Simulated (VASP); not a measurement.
Here is a VASP 6.6.1 calculation.

INCAR

```
SYSTEM = TiAu
ALGO = Fast
EDIFF = 1E-6
EDIFFG = -0.008
ENCUT = 600
GGA = PS
IBRION = 2
ISIF = 3
ISMEAR = 0
LASPH = .TRUE.
LCHARG = .FALSE.
LREAL = .FALSE.
LWAVE = .FALSE.
NELM = 100
NSW = 70
PREC = Accurate
PSTRESS = 80.0
SIGMA = 0.1
```

The input KPOINTS:

```
k-points
0
G
  14 14 14
  0 0 0
```

POSCAR

```
TiAu
1.0
    3.1685996941      0.0000000000      0.0000000000
    0.0000000000      3.1685996941      0.0000000000
    0.0000000000      0.0000000000      3.1685996941
Ti Au
1 1
Direct
    0.5000000000      0.5000000000      0.5000000000
    0.0000000000      0.0000000000      0.0000000000
```

Potentials or basis: VASP PAW PBE potentials, release 64 (Ti_sv, Au).

Command:

```console
$ cat potpaw_PBE.64/Ti_sv/POTCAR potpaw_PBE.64/Au/POTCAR > POTCAR
$ mpirun -np 1 vasp_std > vasp.out
```

Task: Estimate the band gap on the k mesh.

Result: None (metal or under the smearing width).

Final structure:
```
Ti Au
1.0
     3.16860    0.00000    0.00000
     0.00000    3.16860    0.00000
     0.00000    0.00000    3.16860
Ti Au
1 1
Cartesian
  1.5843 1.5843 1.5843
  0.0000 0.0000 0.0000
```

Caveat: the relaxation stopped at its first step, so nothing moved. Spin-orbit coupling is left out, which matters for the levels of Au.

Time and hardware: the PBEsol cell relaxation behind this (2 atoms in its input) took 2.2 min of wall time on one MPI rank of Intel Xeon Platinum 8259CL (Skylake/Cascade Lake). The host was shared with other jobs, which can slow a run.
